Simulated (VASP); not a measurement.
# MgH2 (P4_2/mnm) in VASP: settings compared, part 2 of 3

VASP 6.6.1. Earlier steps stand in the parts before.

### Step 3. Relaxation of the atoms, PBEsol

File INCAR:

```
SYSTEM = MgH2
PREC     = Accurate       ! precision mode
ENCUT    = 520            ! plane-wave cutoff, eV
EDIFF    = 1E-6           ! SCF threshold, eV
ISMEAR   = -1             ! smearing method
SIGMA    = 0.01           ! smearing width, eV
LREAL    = Auto         
LASPH    = .True.         ! aspherical terms in the spheres
NELM     = 60             ! most SCF steps
ALGO     = Normal         ! electronic algorithm
ISIF     = 2              ! what is computed and relaxed
LWAVE    = .False.        ! write WAVECAR
LCHARG   = .False.        ! write CHGCAR
GGA      = PS             ! functional
IBRION   = 2              ! ionic algorithm
NSW      = 80             ! ionic steps
EDIFFG   = -0.015         ! ionic threshold
```

File KPOINTS:

```
Automatic mesh
0
Gamma
  1 1 1
  0 0 0
```

File POSCAR:

```
MgH2
1.0
    4.4771851529      4.4771851529      0.0000000000
   -4.4771851529      4.4771851529      0.0000000000
    0.0000000000      0.0000000000      6.0154813993
Mg H
8 16
Direct
    0.0000000000      0.5000000000      0.2500000000
    0.5000000000      0.0000000000      0.2500000000
    0.0000000000      0.0000000000      0.0000000000
    0.5000000000      0.5000000000      0.0000000000
    0.0000000000      0.5000000000      0.7500000000
    0.5000000000      0.0000000000      0.7500000000
    0.0000000000      0.0000000000      0.5000000000
    0.5000000000      0.5000000000      0.5000000000
    0.1955437503      0.5000000000      0.0000000000
    0.6955437503      0.0000000000      0.0000000000
    0.0000000000      0.1955437503      0.2500000000
    0.5000000000      0.6955437503      0.2500000000
    0.3044562497      0.0000000000      0.0000000000
    0.8044562497      0.5000000000      0.0000000000
    0.0000000000      0.8044562497      0.2500000000
    0.5000000000      0.3044562497      0.2500000000
    0.1955437503      0.5000000000      0.5000000000
    0.6955437503      0.0000000000      0.5000000000
    0.0000000000      0.1955437503      0.7500000000
    0.5000000000      0.6955437503      0.7500000000
    0.3044562497      0.0000000000      0.5000000000
    0.8044562497      0.5000000000      0.5000000000
    0.0000000000      0.8044562497      0.7500000000
    0.5000000000      0.3044562497      0.7500000000
```

Potentials or basis: VASP PAW PBE potentials, release 64 (Mg, H).

Started as:

```console
$ cat potpaw_PBE.64/Mg/POTCAR potpaw_PBE.64/H/POTCAR > POTCAR
$ mpirun -np 1 vasp_gam > vasp.out
```

OUTCAR:

```text
SYSTEM = MgH2
   PREC = Accurate
   ENCUT = 520
   EDIFF = 1E-6
   ISMEAR = -1
   LREAL = Auto
   LASPH = .True.
   NELM = 60
   ISIF = 2
   GGA = PS
   IBRION = 2
   NSW = 80
   EDIFFG = -0.015

 ion  position               nearest neighbor table
   1  0.000  0.500  0.250-  11 1.93  15 1.93  14 1.95   9 1.95  17 1.95  22 1.95   5 3.01   5 3.01
                             8 3.50   4 3.50   3 3.50   7 3.50   3 3.50   7 3.50   4 3.50   8 3.50
   2  0.500  0.000  0.250-  12 1.93  16 1.93  13 1.95  10 1.95  18 1.95  21 1.95   6 3.01   6 3.01
                             8 3.50   4 3.50   3 3.50   7 3.50   4 3.50   8 3.50   3 3.50   7 3.50
   3  0.000  0.000  0.000-  10 1.93  13 1.93  11 1.95  15 1.95  19 1.95  23 1.95   7 3.01   7 3.01
                             1 3.50   2 3.50   5 3.50   6 3.50   1 3.50   5 3.50   2 3.50   6 3.50
   4  0.500  0.500  0.000-   9 1.93  14 1.93  12 1.95  16 1.95  20 1.95  24 1.95   8 3.01   8 3.01
                             1 3.50   2 3.50   5 3.50   6 3.50   2 3.50   6 3.50   1 3.50   5 3.50
   5  0.000  0.500  0.750-  19 1.93  23 1.93  17 1.95   9 1.95  22 1.95  14 1.95   1 3.01   1 3.01
                             8 3.50   3 3.50   4 3.50   7 3.50   3 3.50   7 3.50   4 3.50   8 3.50
   6  0.500  0.000  0.750-  20 1.93  24 1.93  18 1.95  10 1.95  21 1.95  13 1.95   2 3.01   2 3.01
                             8 3.50   3 3.50   4 3.50   7 3.50   4 3.50   8 3.50   3 3.50   7 3.50
   7  0.000  0.000  0.500-  18 1.93  21 1.93  11 1.95  19 1.95  15 1.95  23 1.95   3 3.01   3 3.01
                             6 3.50   2 3.50   1 3.50   5 3.50   1 3.50   5 3.50   2 3.50   6 3.50
   8  0.500  0.500  0.500-  17 1.93  22 1.93  12 1.95  20 1.95  16 1.95  24 1.95   4 3.01   4 3.01
                             6 3.50   2 3.50   1 3.50   5 3.50   2 3.50   6 3.50   1 3.50   5 3.50
   9  0.196  0.500  0.000-   4 1.93   1 1.95   5 1.95
[... 22 lines left out ...]
 A1 = (   4.4771851529,   4.4771851529,   0.0000000000)
 A2 = (  -4.4771851529,   4.4771851529,   0.0000000000)
 A3 = (   0.0000000000,   0.0000000000,   6.0154813993)

Analysis of symmetry for initial positions (statically):
=====================================================================
 Subroutine PRICEL returns following result:

  LATTYP: Found a simple tetragonal cell.
 ALAT       =     4.4771851529
 C/A-ratio  =     0.6717927888

  Lattice vectors:

 A1 = (   4.4771851529,   0.0000000000,   0.0000000000)
 A2 = (   0.0000000000,   4.4771851529,   0.0000000000)
 A3 = (   0.0000000000,   0.0000000000,   3.0077406996)

   4 primitive cells build up your supercell.
[... 159 lines left out ...]

 number of electron      32.0000001 magnetization

 Free energy of the ion-electron system (eV)
  ---------------------------------------------------
  ext. energy  EPLUGINS =         0.00000000
  ---------------------------------------------------
  free energy    TOTEN  =       -69.93408768 eV

  energy without entropy =      -69.93408768  energy(sigma->0) =      -69.93408768

------------------------ aborting loop because EDIFF is reached ----------------------------------------

  FORCE on cell =-STRESS in cart. coord.  units (eV):
  Direction    XX          YY          ZZ          XY          YZ          ZX
  --------------------------------------------------------------------------------------
  -------------------------------------------------------------------------------------
  Total        0.1047472      0.1047472      2.4747088      0.0000000      0.0000000      0.0000000
  in kB        0.6958928      0.6958928     16.4408473      0.0000000      0.0000000      0.0000000
  external PRESSURE =       5.9442110 kB  Pullay stress =       0.0000000 kB
[... 103 lines left out ...]
--------------------------------------- Ionic step        3  -------------------------------------------

 number of electron      32.0000003 magnetization

 Free energy of the ion-electron system (eV)
  ---------------------------------------------------
  ext. energy  EPLUGINS =         0.00000000
  ---------------------------------------------------
  free energy    TOTEN  =       -69.98394852 eV

  energy without entropy =      -69.98394852  energy(sigma->0) =      -69.98394852

 E-fermi :  -0.1921     XC(G=0):  -8.6167

 val. band max:       -0.4749212098   @ k =   0.0000   0.0000   0.0000
 cond. band min:       3.2643368144   @ k =   0.0000   0.0000   0.0000
 fundamental gap:      3.7392580242
 Fermi energy:        -0.1921055206

 k-point     1 :       0.0000    0.0000    0.0000
  band No.  band energies     occupation
      1      -7.1005      2.00000
      2      -4.3488      2.00000
      3      -4.3488      2.00000
      4      -3.6375      2.00000
      5      -3.6375      2.00000
      6      -3.2840      2.00000
[... 20 lines left out ...]
     27       8.1017      0.00000
     28       8.1017      0.00000
 [bands above 28 left out]

------------------------ aborting loop because EDIFF is reached ----------------------------------------

  FORCE on cell =-STRESS in cart. coord.  units (eV):
  Direction    XX          YY          ZZ          XY          YZ          ZX
  --------------------------------------------------------------------------------------
  -------------------------------------------------------------------------------------
  Total       -0.1553548     -0.1553548      3.2151186      0.0000000      0.0000000      0.0000000
  in kB       -1.0321068     -1.0321068     21.3597950      0.0000000      0.0000000      0.0000000
  external PRESSURE =       6.4318605 kB  Pullay stress =       0.0000000 kB
[... 39 lines left out ...]
  FREE ENERGIE OF THE ION-ELECTRON SYSTEM (eV)
  ---------------------------------------------------
  free  energy   TOTEN  =       -69.9839485183 eV

  energy  without entropy=      -69.9839485183  energy(sigma->0) =      -69.98394852

 reached required accuracy - stopping structural energy minimisation
```

CONTCAR:

```text
MgH2
   1.00000000000000
     4.4771851528999997    4.4771851528999997    0.0000000000000000
    -4.4771851528999997    4.4771851528999997    0.0000000000000000
     0.0000000000000000    0.0000000000000000    6.0154813992999996
  Mg              H
     8    16
Direct
     0.0000000000000000    0.5000000000000000    0.2500000000000000
     0.5000000000000000    0.0000000000000000    0.2500000000000000
     0.0000000000000000    0.0000000000000000    0.0000000000000000
     0.5000000000000000    0.5000000000000000    0.0000000000000000
     0.0000000000000000    0.5000000000000000    0.7500000000000000
     0.5000000000000000    0.0000000000000000    0.7500000000000000
[... 16 lines left out ...]
     0.0000000000000000    0.8091348102549174    0.7500000000000000
     0.5000000000000000    0.3091348102549175    0.7500000000000000

  0.00000000E+00  0.00000000E+00  0.00000000E+00
  0.00000000E+00  0.00000000E+00  0.00000000E+00
  0.00000000E+00  0.00000000E+00  0.00000000E+00
  0.00000000E+00  0.00000000E+00  0.00000000E+00
  0.00000000E+00  0.00000000E+00  0.00000000E+00
  0.00000000E+00  0.00000000E+00  0.00000000E+00
[... 16 lines left out ...]
  0.00000000E+00  0.00000000E+00  0.00000000E+00
  0.00000000E+00  0.00000000E+00  0.00000000E+00
```

It took 27 s on 1 thread of AMD EPYC 9R45 (Zen 5), shared host; peak memory 0.28 GiB.

What came out:

| Item | Value |
| --- | --- |
| Free energy | -69.9839 eV |
| Energy gained by relaxing | 2.1 meV/atom |
| Ionic steps | 3 |
| Pressure after relaxing | 0.6 GPa |
| Band gap on the k mesh | 3.74 eV |

The path:
```
step  energy change (eV)  largest force (eV/Å)  pressure (GPa)
   1              0.0000                0.2104            0.59
   2             -0.0283                0.1383            0.60
   3             -0.0499                0.0002            0.64
```

Final structure:
```xyz
24
Lattice="4.4772 4.4772 0.0000 -4.4772 4.4772 0.0000 0.0000 0.0000 6.0155" Properties=species:S:1:pos:R:3 pbc="T T T"
Mg   -2.2386    2.2386    1.5039
Mg    2.2386    2.2386    1.5039
Mg    0.0000    0.0000    0.0000
Mg    0.0000    4.4772    0.0000
Mg   -2.2386    2.2386    4.5116
Mg    2.2386    2.2386    4.5116
Mg    0.0000    0.0000    3.0077
Mg    0.0000    4.4772    3.0077
H    -1.3841    3.0931    0.0000
H     3.0931    3.0931    0.0000
H    -0.8545    0.8545    1.5039
H    -0.8545    5.3317    1.5039
H     1.3841    1.3841    0.0000
H     1.3841    5.8612    0.0000
H    -3.6226    3.6226    1.5039
H     0.8545    3.6226    1.5039
H    -1.3841    3.0931    3.0077
H     3.0931    3.0931    3.0077
H    -0.8545    0.8545    4.5116
H    -0.8545    5.3317    4.5116
H     1.3841    1.3841    3.0077
H     1.3841    5.8612    3.0077
H    -3.6226    3.6226    4.5116
H     0.8545    3.6226    4.5116
```

Levels at points of the mesh, in eV from the valence-band top:
| k point | band 13 | band 14 | band 15 | band 16 | band 17 | band 18 | band 19 | band 20 |
| --- | --- | --- | --- | --- | --- | --- | --- | --- |
| (0.00, 0.00, 0.00) | -0.94 | -0.56 | 0.00 | 0.00 | 3.74 | 3.74 | 3.90 | 3.90 |

Caveat: the k mesh is coarse (spacing up to 1.04 Å⁻¹), so the values aren't converged; the PAW data sets were made with another functional, which shifts forces and pressure a little; an odd mesh through Γ misses points on the zone boundary, where band edges often lie.

(Continued in part 3 of 3.)
